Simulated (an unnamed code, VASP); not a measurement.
# Cross-check of BAs between VASP and the unnamed code

Aim: how closely do two programs agree when they are given the same cell, functional and k mesh? The cell is taken from a series of runs on this material, whose earlier steps may have relaxed, scaled, displaced or heated it; both programs get it as it stands.

Method: plane waves, with VASP 6.6.1 beside it; PBE, in the unnamed code.

## Step 1: The starting structure

The structure is orthorhombic, space group Imm2 (No. 44). The conventional cell has a = 3.399 Å, b = 3.503 Å, c = 4.775 Å, α = 90.00°, β = 90.00°, γ = 90.00°. B has 4 As at 2.08 to 2.11 Å nearest. Nearest to As lie 4 B at 2.08 to 2.11 Å. Farther neighbours are not listed.

## Step 2: unnamed code: zone-centre phonons, PBE

The unnamed code runs on its PAW soft_1 files.

Second derivatives magnify differences that forces hide, and they need a tight electronic threshold.

input.yaml reads:

```yaml
crystal:
  lattice:
    - [0.0366717552, 2.4401321766, 2.3876741574]
    - [2.4401321766, 0.0366717552, 2.3876741574]
    - [2.4768039317, 2.4768039317, -1.0e-10]
  atoms:
    - { symbol: B, position: [-0.0011928301, -0.0011928301, 0.0011928301] }
    - { symbol: As, position: [0.7511928301, 0.7511928301, 0.7488071699] }
kpoints:
  mp_grid: { grid: [12, 12, 12] }
hamiltonian:
  xc: pbe
  pseudopotentials: { kind: paw, paw: { folder: soft_1 } }
scf:
  occupations: { method: fixed }
output:
  eigenvalues: true
phonons:
  method: dfpt
```

Started as:

```console
$ dft run input.yaml --threads 4 --pin off --max-ram 10240MiB --backend cpu --events-out ev --progress --plain --runs-dir out
```

Numbers of over 12 decimals in the logs are rounded to 6 here.

Log:

```text
zone centre: on kpoints.mp_grid the ground state, and the responses unless they are solved on pairs of k-points, stand on 476 of the mesh's 1728 k-points, reduced under 2 symmetry operations, with k and −k counted as one. Each operation leaves every solved displacement unchanged or reverses it
Engine: dft, aarch64-unknown-linux-gnu
Pseudopotentials: kind: paw
Pseudopotential: B, paw, valence charge 3, recommended cutoff 420 eV (normal), soft_1/B.paw
Pseudopotential: As, paw, valence charge 15, recommended cutoff 420 eV (normal), soft_1/As.paw
Functional definition: PBE
  parameter kappa = 0.804
  parameter beta = 0.066725
  exchange = pbe_x(kappa = kappa, mu = beta*pi^2/3)
  correlation = pbe_c(beta = beta)
Crystal: 2 atoms, lattice volume = 28.427 Å³
Basis set: ecut = 420 eV, 543 PW (Γ), exchange–correlation on 48×48×48 points (8 copies of the dense FFT grid, shifted against one another)
Bands: 13, of which v1, the nominal top of the filled ones, is band 9 counted from 1 (8 counted from 0)
Symmetry: 4 space group operations
k-points: 476 of 1728 (irreducible under 2 space group operations, time reversal used)
Non-local potential: B, projectors of the file, l = 0: 2, l = 1: 2, l = 2: 1
Non-local potential: As, projectors of the file, l = 0: 2, l = 1: 2, l = 2: 3, l = 3: 1
PAW form: soft (Blöchl's): semilocal exchange-correlation on the pseudo side does not see the compensation charge
PAW one-centre angular grid: B, 110 points (default); XC on 64 Gauss nodes
PAW one-centre angular grid: As, 590 points (default); XC on 64 Gauss nodes
Initial density: superposition of atomic densities (chi_scale 0.1, normalization cell, long waves kept (reshape's long-wave potential 0.00 eV rms))
Initial wavefunctions: pseudopotential atomic-orbital guess
Functional: x = pbe(κ = 0.804, μ = 0.219515), c = pbe(β = 0.066725)
SCF iter   1: F=—  HF=-5012.654865 eV  |F-HF|=—  |Δ(HF+E_count)|=         —  Δρ=7.26e-2  dr2=1.96e0  ethr=3.10e-3  ⟨swp⟩=4.4  Hψ=31501  notcnv=0  defer=566
preconditioner: auto → none  [insulator: Δε(μ)=1.367 eV  Ē_g=12.088 eV  n_scr=8 (ndim 8)  ℏωp=19.7 eV  f_vac=0.000  ε∞_Penn≈3.7]
SCF iter   2: F=—  HF=-5012.123090 eV  |F-HF|=—  |Δ(HF+E_count)|=   5.32e-1  Δρ=2.52e-2  dr2=1.61e-1  ethr=3.10e-3  ⟨swp⟩=2.5  Hψ=13476  notcnv=0  defer=750
SCF iter   3: F=—  HF=-5012.091232 eV  |F-HF|=—  |Δ(HF+E_count)|=   3.19e-2  Δρ=1.10e-2  dr2=2.36e-2  ethr=8.97e-4  ⟨swp⟩=2.3  Hψ=9466  notcnv=0  defer=917
SCF iter   4: F=—  HF=-5012.090811 eV  |F-HF|=—  |Δ(HF+E_count)|=   4.21e-4  Δρ=4.08e-3  dr2=3.64e-3  ethr=1.31e-4  ⟨swp⟩=2.9  Hψ=10202  notcnv=0  defer=944
SCF iter   5: F=—  HF=-5012.090214 eV  |F-HF|=—  |Δ(HF+E_count)|=   5.98e-4  Δρ=8.29e-4  dr2=1.31e-4  ethr=2.02e-5  ⟨swp⟩=3.0  Hψ=11414  notcnv=0  defer=952
SCF iter   6: F=—  HF=-5012.090238 eV  |F-HF|=—  |Δ(HF+E_count)|=   2.46e-5  Δρ=1.01e-4  dr2=1.76e-6  ethr=7.30e-7  ⟨swp⟩=3.0  Hψ=11144  notcnv=0  defer=839
SCF iter   7: F=—  HF=-5012.090240 eV  |F-HF|=—  |Δ(HF+E_count)|=   1.92e-6  Δρ=8.52e-6  dr2=1.46e-8  ethr=9.80e-9  ⟨swp⟩=2.0  Hψ=8092  notcnv=0
SCF iter   8: F=—  HF=-5012.090240 eV  |F-HF|=—  |Δ(HF+E_count)|=   2.10e-8  Δρ=1.55e-6  dr2=5.38e-10  ethr=8.10e-11  ⟨swp⟩=2.0  Hψ=8106  notcnv=0
SCF iter   9: F=-5012.090240 eV  HF=-5012.090240 eV  |F-HF|=1.73e-11  |Δ(HF+E_count)|=  4.15e-10  Δρ=2.79e-7  dr2=1.18e-11  ethr=1.00e-12  ⟨swp⟩=8.0  Hψ=37464  notcnv=0
SCF 1 converged in 9 iterations: F = -5012.090240 eV  dr2 = 1.18e-11
  greatest PAW one-centre occupation: 0.999 electrons in one spin orbital (limit 2), on the As atom at site 1 (counted from 0), in its partial waves of l = 2
DFPT response loops at Γ: preconditioner auto → none (the input reference at scf.mixing.eps_inf says where Resta's filter doesn't serve); β = 0.50; Broyden in place of MSR1
SCF converged after 9 iterations
Free energy (F): -5012.090240 eV
Harris-Foulkes:  -5012.090240 eV  (|F-HF|=1.73e-11)
Internal energy: -5012.090240 eV  (E = F + TS)
E sigma→0 (E₀):  -5012.090240 eV
Fermi energy:    10.178582 eV
--- Per-component energies (eV) ---
  E_band       = -227.700802
  E_kinetic    = 145.079054
  E_local      = -1991.969312  (includes V_loc(G=0)·N_el)
  E_nonlocal   = -384.211849
  E_hartree    = 1115.706958
  E_xc         = -102.688262
  E_vxc        = -111.765775  (∫ρ·V_xc dr)
  E_paw        = -2092.412231  (= ΣΔE_a)
  E_vpaw       = -116.246844  (= ΣTr[D̂ρ^β])
  E_aug_tail   = -0.000002  (compensation charges beyond the density's cutoff)
  E_ewald      = -1701.594596
  E_smearing   = -0.000000  (= −TS)
  E_closure    = 0.000000  (closes the sum)
  Σ components = -5012.090240   (vs F -5012.090240, Δ=0.00e0)
--- Band table (eV; the first three rows and the last of 476) ---
  k-point 0: bands = [... 5 lower, -4.9677, 9.9044, 10.0839, 10.1786, 13.0781, 13.1142, 13.5622, 14.3143]
  k-point 1: bands = [... 5 lower, -4.8608, 8.9204, 9.8824, 9.9057, 13.3060, 13.4668, 13.8147, 14.8660]
  k-point 2: bands = [... 5 lower, -4.5441, 7.0516, 9.4427, 9.4947, 13.2935, 13.9803, 14.3414, 16.2735]
  k-point 475: bands = [... 5 lower, -0.9047, 1.8843, 5.8209, 6.2412, 11.0907, 11.6804, 20.9824, 21.1397]
--- Phonons (Γ-DFPT): 4 representative perturbations + reference, on 476 of 1728 k-points (Σ response iterations 12) ---
  k mesh reduced under 2 symmetry operations, with k and −k counted as one. Each operation leaves every solved displacement unchanged or reverses it
  ASR residual: 1.921e-4 → 0.000e0 eV/Å²; symmetrization residual: 3.798e-7 eV/Å²
  ASR residual per site (eV/Å²): 2.35e-5 1.92e-4
  Γ frequencies (cm⁻¹): 0.00 0.00 0.00 644.15 663.88 676.99
  non-analytic LO–TO correction: not included (Born effective charges unavailable; polar crystals: no LO–TO splitting at Γ)
```

Run time: 16 s. Hardware: 4 threads of Arm Neoverse V2, shared host; peak memory 0.77 GiB.

## Step 3: VASP: zone-centre phonons, PBE

The same cell, functional and mesh now go to VASP, with its own data sets.

Lines of VASP's logs that name or quote its potential files are left out.

INCAR reads:

```
SYSTEM = BAs
PREC = Accurate
ENCUT = 500
EDIFF = 1E-08
NELM = 120
ISMEAR = 0
SIGMA = 0.01
LREAL = .FALSE.
ALGO = Normal
GGA = PE
NBANDS = 10
LORBIT = 11
LWAVE = .FALSE.
LCHARG = .FALSE.
ISIF = 2
IBRION = 8
LASPH = .TRUE.
GGA_COMPAT = .FALSE.
EFERMI = MIDGAP
KPAR = 2
```

POSCAR reads:

```
BAs
1.0
    0.0366717552      2.4401321766      2.3876741574
    2.4401321766      0.0366717552      2.3876741574
    2.4768039317      2.4768039317     -0.0000000001
B As
1 1
Direct
    0.9988071699      0.9988071699      0.0011928301
    0.7511928301      0.7511928301      0.7488071699
```

KPOINTS reads:

```
Automatic mesh
0
Gamma
12 12 12
0 0 0
```

PAW data sets: B and As (PBE family, release 64).

Started as:

```console
$ mpirun -np 2 vasp_std
```

Log:

```text
[banner, memory and clock lines left out]
running    2 mpi-ranks, on    1 nodes
 distrk:  each k-point on    1 cores,    2 groups
 distr:  one band on    1 cores,    1 groups

 POSCAR found type information on POSCAR B As
 POSCAR found :  2 types and       2 ions
 LDA part: xc-table for (Slater+PW92), standard interpolation
 POSCAR, INCAR and KPOINTS ok, starting setup
 FFT: planning ... GRIDC
 FFT: planning ... GRID_SOFT
 FFT: planning ... GRID
 WAVECAR not read
 entering main loop
       N       E                     dE             d eps       ncg     rms          rms(c)
DAV:   1     0.116915564553E+02    0.11692E+02   -0.36514E+03  5600   0.678E+02
DAV:   2    -0.113151393237E+02   -0.23007E+02   -0.22116E+02  7900   0.103E+02
DAV:   3    -0.119530596915E+02   -0.63792E+00   -0.63667E+00  6722   0.171E+01
DAV:   4    -0.119548545662E+02   -0.17949E-02   -0.17948E-02  6808   0.998E-01
DAV:   5    -0.119548574437E+02   -0.28775E-05   -0.28775E-05  6538   0.405E-02    0.464E+00
DAV:   6    -0.114499975780E+02    0.50486E+00   -0.15176E+00  6016   0.527E+00    0.227E+00
DAV:   7    -0.113999534746E+02    0.50044E-01   -0.16424E-01  6926   0.215E+00    0.946E-01
DAV:   8    -0.113937366621E+02    0.62168E-02   -0.19975E-02  6238   0.846E-01    0.973E-02
DAV:   9    -0.113940477364E+02   -0.31107E-03   -0.77431E-04  6450   0.171E-01    0.542E-02
DAV:  10    -0.113942095797E+02   -0.16184E-03   -0.21663E-04  6182   0.949E-02    0.124E-02
DAV:  11    -0.113942155476E+02   -0.59679E-05   -0.66522E-06  7154   0.184E-02    0.993E-03
DAV:  12    -0.113942159088E+02   -0.36126E-06   -0.25624E-06  6164   0.992E-03    0.222E-03
DAV:  13    -0.113942159584E+02   -0.49532E-07   -0.73181E-08  7302   0.193E-03    0.917E-04
DAV:  14    -0.113942160654E+02   -0.10705E-06   -0.14182E-08  6128   0.873E-04    0.660E-05
DAV:  15    -0.113942160710E+02   -0.56181E-08   -0.37547E-10  3562   0.149E-04
   1 F= -.11394216E+02 E0= -.11394216E+02  d E =0.000000E+00
 Linear response reoptimize wavefunctions to high precision
DAV:   1    -0.113942160655E+02    0.55138E-08   -0.57256E-11  4038   0.556E-05
DAV:   2    -0.113942160655E+02    0.22169E-11   -0.14581E-12  3372   0.109E-05
 Linear response DOF=           4
 Linear response progress:
  Degree of freedom:   1/  4
       N       E                     dE             d eps       ncg     rms          rms(c)
RMM:   1    -0.423423497481E-01   -0.42342E-01    0.42878E-03 41759   0.108E+00
RMM:   2    -0.395426797523E-01    0.27997E-02   -0.11194E-03 27240   0.218E-01    0.900E-02
RMM:   3    -0.396170724940E-01   -0.74393E-04   -0.10542E-04 29128   0.585E-02    0.485E-02
RMM:   4    -0.398646521712E-01   -0.24758E-03   -0.96766E-05 28377   0.559E-02    0.786E-03
RMM:   5    -0.398325414478E-01    0.32111E-04   -0.12947E-06 29955   0.919E-03    0.674E-04
RMM:   6    -0.398298487700E-01    0.26927E-05   -0.26744E-08 30052   0.830E-04    0.332E-04
RMM:   7    -0.398293130961E-01    0.53567E-06   -0.11765E-09 30173   0.407E-04    0.498E-05
RMM:   8    -0.398295053509E-01   -0.19225E-06    0.53148E-09 30631   0.888E-05    0.165E-05
RMM:   9    -0.398294715980E-01    0.33753E-07    0.10574E-08 31243   0.325E-05    0.479E-06
RMM:  10    -0.398294764734E-01   -0.48754E-08    0.30986E-09 30520   0.128E-05    0.575E-07
 first order change of Fermi-energy   0.42610E-04
 force on displaced ion       1 direction 1 : -15.384   0.766   0.000
 Linear response progress:
  Degree of freedom:   2/  4
       N       E                     dE             d eps       ncg     rms          rms(c)
RMM:   1    -0.418879051278E-01   -0.41888E-01    0.52777E-03 13039   0.107E+00
RMM:   2    -0.395017083839E-01    0.23862E-02   -0.10559E-03  8756   0.211E-01    0.887E-02
RMM:   3    -0.395718203328E-01   -0.70112E-04   -0.95835E-05  9266   0.572E-02    0.478E-02
RMM:   4    -0.398102484699E-01   -0.23843E-03   -0.87032E-05  9076   0.544E-02    0.803E-03
RMM:   5    -0.397821637484E-01    0.28085E-04   -0.95049E-07  9539   0.883E-03    0.106E-03
RMM:   6    -0.397769611416E-01    0.52026E-05   -0.15880E-08  9503   0.136E-03    0.307E-04
RMM:   7    -0.397766517410E-01    0.30940E-06    0.31012E-09  9683   0.264E-04    0.126E-04
RMM:   8    -0.397764524892E-01    0.19925E-06    0.12871E-09  9554   0.202E-04    0.242E-05
RMM:   9    -0.397765103065E-01   -0.57817E-07   -0.12422E-09  9911   0.540E-05    0.414E-06
RMM:  10    -0.397765199236E-01   -0.96172E-08   -0.27453E-10 10027   0.129E-05    0.228E-06
 first order change of Fermi-energy   0.91361E+00
 force on displaced ion       1 direction 3 :  -0.000  -0.000 -15.518
 Linear response progress:
  Degree of freedom:   3/  4
       N       E                     dE             d eps       ncg     rms          rms(c)
RMM:   1    -0.392012778231E-01   -0.39201E-01    0.34185E-02 42725   0.114E+00
RMM:   2    -0.370593481531E-01    0.21419E-02   -0.92872E-04 27620   0.216E-01    0.934E-02
RMM:   3    -0.369249647703E-01    0.13438E-03   -0.16866E-05 29777   0.297E-02    0.556E-02
RMM:   4    -0.369248262477E-01    0.13852E-06   -0.24373E-05 29059   0.366E-02    0.362E-03
RMM:   5    -0.369251157367E-01   -0.28949E-06   -0.98471E-08 30594   0.384E-03    0.859E-04
RMM:   6    -0.369226536911E-01    0.24620E-05    0.15094E-08 30201   0.102E-03    0.239E-04
RMM:   7    -0.369202604111E-01    0.23933E-05   -0.30478E-09 30756   0.402E-04    0.355E-05
RMM:   8    -0.369202200468E-01    0.40364E-07    0.23023E-09 31679   0.431E-05    0.249E-05
RMM:   9    -0.369203421036E-01   -0.12206E-06    0.24450E-09 30919   0.421E-05    0.250E-06
RMM:  10    -0.369203316336E-01    0.10470E-07    0.16316E-09 29935   0.822E-06    0.120E-06
RMM:  11    -0.369203366727E-01   -0.50390E-08    0.11989E-09 27556   0.809E-06    0.258E-07
 first order change of Fermi-energy   0.23595E-04
 force on displaced ion       2 direction 1 : -15.381   0.766   0.000
 Linear response progress:
  Degree of freedom:   4/  4
       N       E                     dE             d eps       ncg     rms          rms(c)
RMM:   1    -0.385235614192E-01   -0.38524E-01    0.36897E-02 13307   0.113E+00
RMM:   2    -0.369501465051E-01    0.15734E-02   -0.89527E-04  8907   0.210E-01    0.912E-02
RMM:   3    -0.368020928244E-01    0.14805E-03   -0.24087E-05  9518   0.307E-02    0.542E-02
RMM:   4    -0.367793045302E-01    0.22788E-04   -0.30701E-05  9262   0.366E-02    0.397E-03
RMM:   5    -0.367824909045E-01   -0.31864E-05   -0.95349E-07  9756   0.412E-03    0.156E-03
RMM:   6    -0.367810649676E-01    0.14259E-05   -0.79757E-08  9419   0.205E-03    0.197E-04
RMM:   7    -0.367799175785E-01    0.11474E-05   -0.25185E-08  9825   0.236E-04    0.110E-04
RMM:   8    -0.367785608755E-01    0.13567E-05   -0.92620E-09  9559   0.235E-04    0.170E-05
RMM:   9    -0.367786554485E-01   -0.94573E-07    0.82574E-10 10163   0.283E-05    0.860E-06
RMM:  10    -0.367786730394E-01   -0.17591E-07   -0.28540E-10  9957   0.193E-05    0.865E-07
RMM:  11    -0.367786715571E-01    0.14823E-08   -0.16172E-09  8584   0.632E-06    0.410E-07
 first order change of Fermi-energy  -0.91295E+00
 force on displaced ion       2 direction 3 :  -0.000  -0.000 -15.515
 Linear response finished
```

From OUTCAR (step 3):

```text
ion  position               nearest neighbor table
   1  0.999  0.999  0.001-   2 2.08   2 2.08   2 2.11   2 2.11
   2  0.751  0.751  0.749-   1 2.08   1 2.08   1 2.11   1 2.11

  LATTYP: Found a body centered orthorhombic cell.
 ALAT       =     3.3990063246
 B/A-ratio  =     1.0305157970
 C/A-ratio  =     1.4049248100

 Subroutine GETGRP returns: Found  4 space group operations
 (whereof  4 operations were pure point group operations)

The static configuration has the point symmetry C_2v.

 Found    280 irreducible k-points:

   k-points           NKPTS =    280   k-points in BZ     NKDIM =    280   number of bands    NBANDS=     10

   dimension x,y,z NGX =    28 NGY =   28 NGZ =   28
   dimension x,y,z NGXF=    56 NGYF=   56 NGZF=   56

   ENCUT  =  500.0 eV  36.75 Ry    6.06 a.u.   6.22  6.22  6.39*2*pi/ulx,y,z

   NELECT =       8.0000    total number of electrons

 k-points in reciprocal lattice and weights: Automatic mesh
   0.00000000  0.00000000  0.00000000       0.001
   0.08333333  0.00000000 -0.00000000       0.002
   0.16666667  0.00000000  0.00000000       0.002
   0.25000000  0.00000000 -0.00000000       0.002
   0.33333333  0.00000000 -0.00000000       0.002
   0.41666667  0.00000000  0.00000000       0.002
   0.50000000  0.00000000 -0.00000000       0.001
   0.08333333  0.08333333  0.00000000       0.001
   0.16666667  0.08333333  0.00000000       0.002
[...]
0.25000000  0.25000000  0.50000000       0.001
  -0.25000000  0.25000000  0.50000000       0.001

 average (electrostatic) potential at core
       1 -27.3121       2 -49.1889

  Total       -0.6196691     -0.6196691      0.0929963     -0.7214038      0.0000000      0.0000000
  in kB      -34.9250265    -34.9250265      5.2413410    -40.6588740      0.0000000      0.0000000
  external PRESSURE =     -21.5362373 kB  Pullay stress =       0.0000000 kB

  energy-cutoff  :      500.00
  volume of cell :       28.43
      direct lattice vectors                 reciprocal lattice vectors
     0.036671755  2.440132177  2.387674157    -0.208033382  0.208033382  0.209408808
     2.440132177  0.036671755  2.387674157     0.208033382 -0.208033382  0.209408808
     2.476803932  2.476803932 -0.000000000     0.201873065  0.201873065 -0.209408808

 POSITION                                       TOTAL-FORCE (eV/Angst)
 -----------------------------------------------------------------------------------
      2.47680      2.47680      4.76965        -0.000000     -0.000000     -0.006624
      3.71521      3.71521      3.58721         0.000000      0.000000      0.006624
 -----------------------------------------------------------------------------------
    total drift:                               -0.000000     -0.000000      0.000055

 Eigenvectors and eigenvalues of the dynamical matrix
 ----------------------------------------------------

   1 f  =   20.439537 THz   128.425397 2PiTHz  681.789558 cm-1    84.531094 meV
             X         Y         Z           dx          dy          dz
      2.476804  2.476804  4.769652     0.661029   -0.661029    0.000000
      3.715206  3.715206  3.587207    -0.251079    0.251079   -0.000000

   2 f  =   20.035545 THz   125.887044 2PiTHz  668.313855 cm-1    82.860320 meV
             X         Y         Z           dx          dy          dz
      2.476804  2.476804  4.769652     0.000000    0.000000    0.934838
      3.715206  3.715206  3.587207    -0.000000   -0.000000   -0.355076

   3 f  =   19.445471 THz   122.179497 2PiTHz  648.631093 cm-1    80.419970 meV
             X         Y         Z           dx          dy          dz
      2.476804  2.476804  4.769652     0.661029    0.661029   -0.000000
      3.715206  3.715206  3.587207    -0.251079   -0.251079    0.000000

   4 f/i=    0.000557 THz     0.003498 2PiTHz    0.018572 cm-1     0.002303 meV
             X         Y         Z           dx          dy          dz
      2.476804  2.476804  4.769652     0.251080    0.251079    0.000000
      3.715206  3.715206  3.587207     0.661029    0.661028    0.000000

   5 f/i=    0.000613 THz     0.003852 2PiTHz    0.020448 cm-1     0.002535 meV
             X         Y         Z           dx          dy          dz
      2.476804  2.476804  4.769652    -0.251078    0.251079    0.000000
      3.715206  3.715206  3.587207    -0.661029    0.661030    0.000000

   6 f/i=    0.000669 THz     0.004206 2PiTHz    0.022331 cm-1     0.002769 meV
             X         Y         Z           dx          dy          dz
      2.476804  2.476804  4.769652    -0.000000    0.000000   -0.355076
      3.715206  3.715206  3.587207    -0.000000    0.000000   -0.934838

 ELASTIC MODULI CONTR FROM IONIC RELAXATION (kBar)
 Direction    XX          YY          ZZ          XY          YZ          ZX
 --------------------------------------------------------------------------------
 XX          -1.9444     -1.9444     -3.1222     15.6852      0.0000     -0.0000
 YY          -1.9444     -1.9444     -3.1222     15.6852     -0.0000      0.0000
 ZZ          -3.1222     -3.1222     -5.0132     25.1853      0.0000      0.0000
 XY          15.6852     15.6852     25.1853   -126.5264      0.0000      0.0000
 YZ           0.0000     -0.0000      0.0000      0.0000   -120.7082     42.3726
 ZX          -0.0000      0.0000      0.0000      0.0000     42.3726   -116.0735
 --------------------------------------------------------------------------------
```

## Step 4: Side by side

Known differences besides the potentials themselves: fixed occupations in the unnamed code, narrow Gaussian smearing in VASP; the data sets hold 18 valence electrons in the unnamed code (on its PAW soft_1 files) and 8 in VASP; the cutoff is 420 eV in the unnamed code and 500 eV in VASP. Total energies have different zeros and are not compared.

Compared:

| quantity | unnamed code | VASP | difference |
| --- | --- | --- | --- |
| optical mode 1 (cm⁻¹) | 644.1 | 648.6 | -0.69 % |
| optical mode 2 (cm⁻¹) | 663.9 | 668.3 | -0.66 % |
| optical mode 3 (cm⁻¹) | 677.0 | 681.8 | -0.70 % |

Modes are paired by rising frequency, not by their patterns, so a pair may set unlike modes beside each other; they are those without the splitting of longitudinal modes.

## Step 5: Results

- r.m.s. difference of the optical zone-centre modes, each program's sorted by frequency (zone-centre phonons, PBE): 4.6 cm⁻¹
- difference in optical mode 3 (zone-centre phonons, PBE): -0.7 %

In words: The r.m.s. difference of the optical zone-centre modes, each program's sorted by frequency is 4.6 cm⁻¹ (zone-centre phonons, PBE). The data sets hold unlike numbers of valence electrons (18 in the unnamed code and 8 in VASP), so part of the differences may come from the potentials. Among the rows given in per cent, the largest difference of the zone-centre phonons, PBE pair is in optical mode 3, -0.7 %. How closely two codes agree says nothing of how well the functional describes the real material.

[Lines on the potential files, build, host, timing and source positions are cut from VASP's logs without a mark.]

[Logs are printed without paths, hosts, clocks, repeated set-up lines and the standing remarks that a program may print on its own settings, such as how far it seeks lower states.]

[Hosts, paths, dates, database ids (printed as entryN), source tags and the programs' standing remarks are cut or masked in the printed files.]

[VASP runs that did not converge can be left out without a line of their own.]
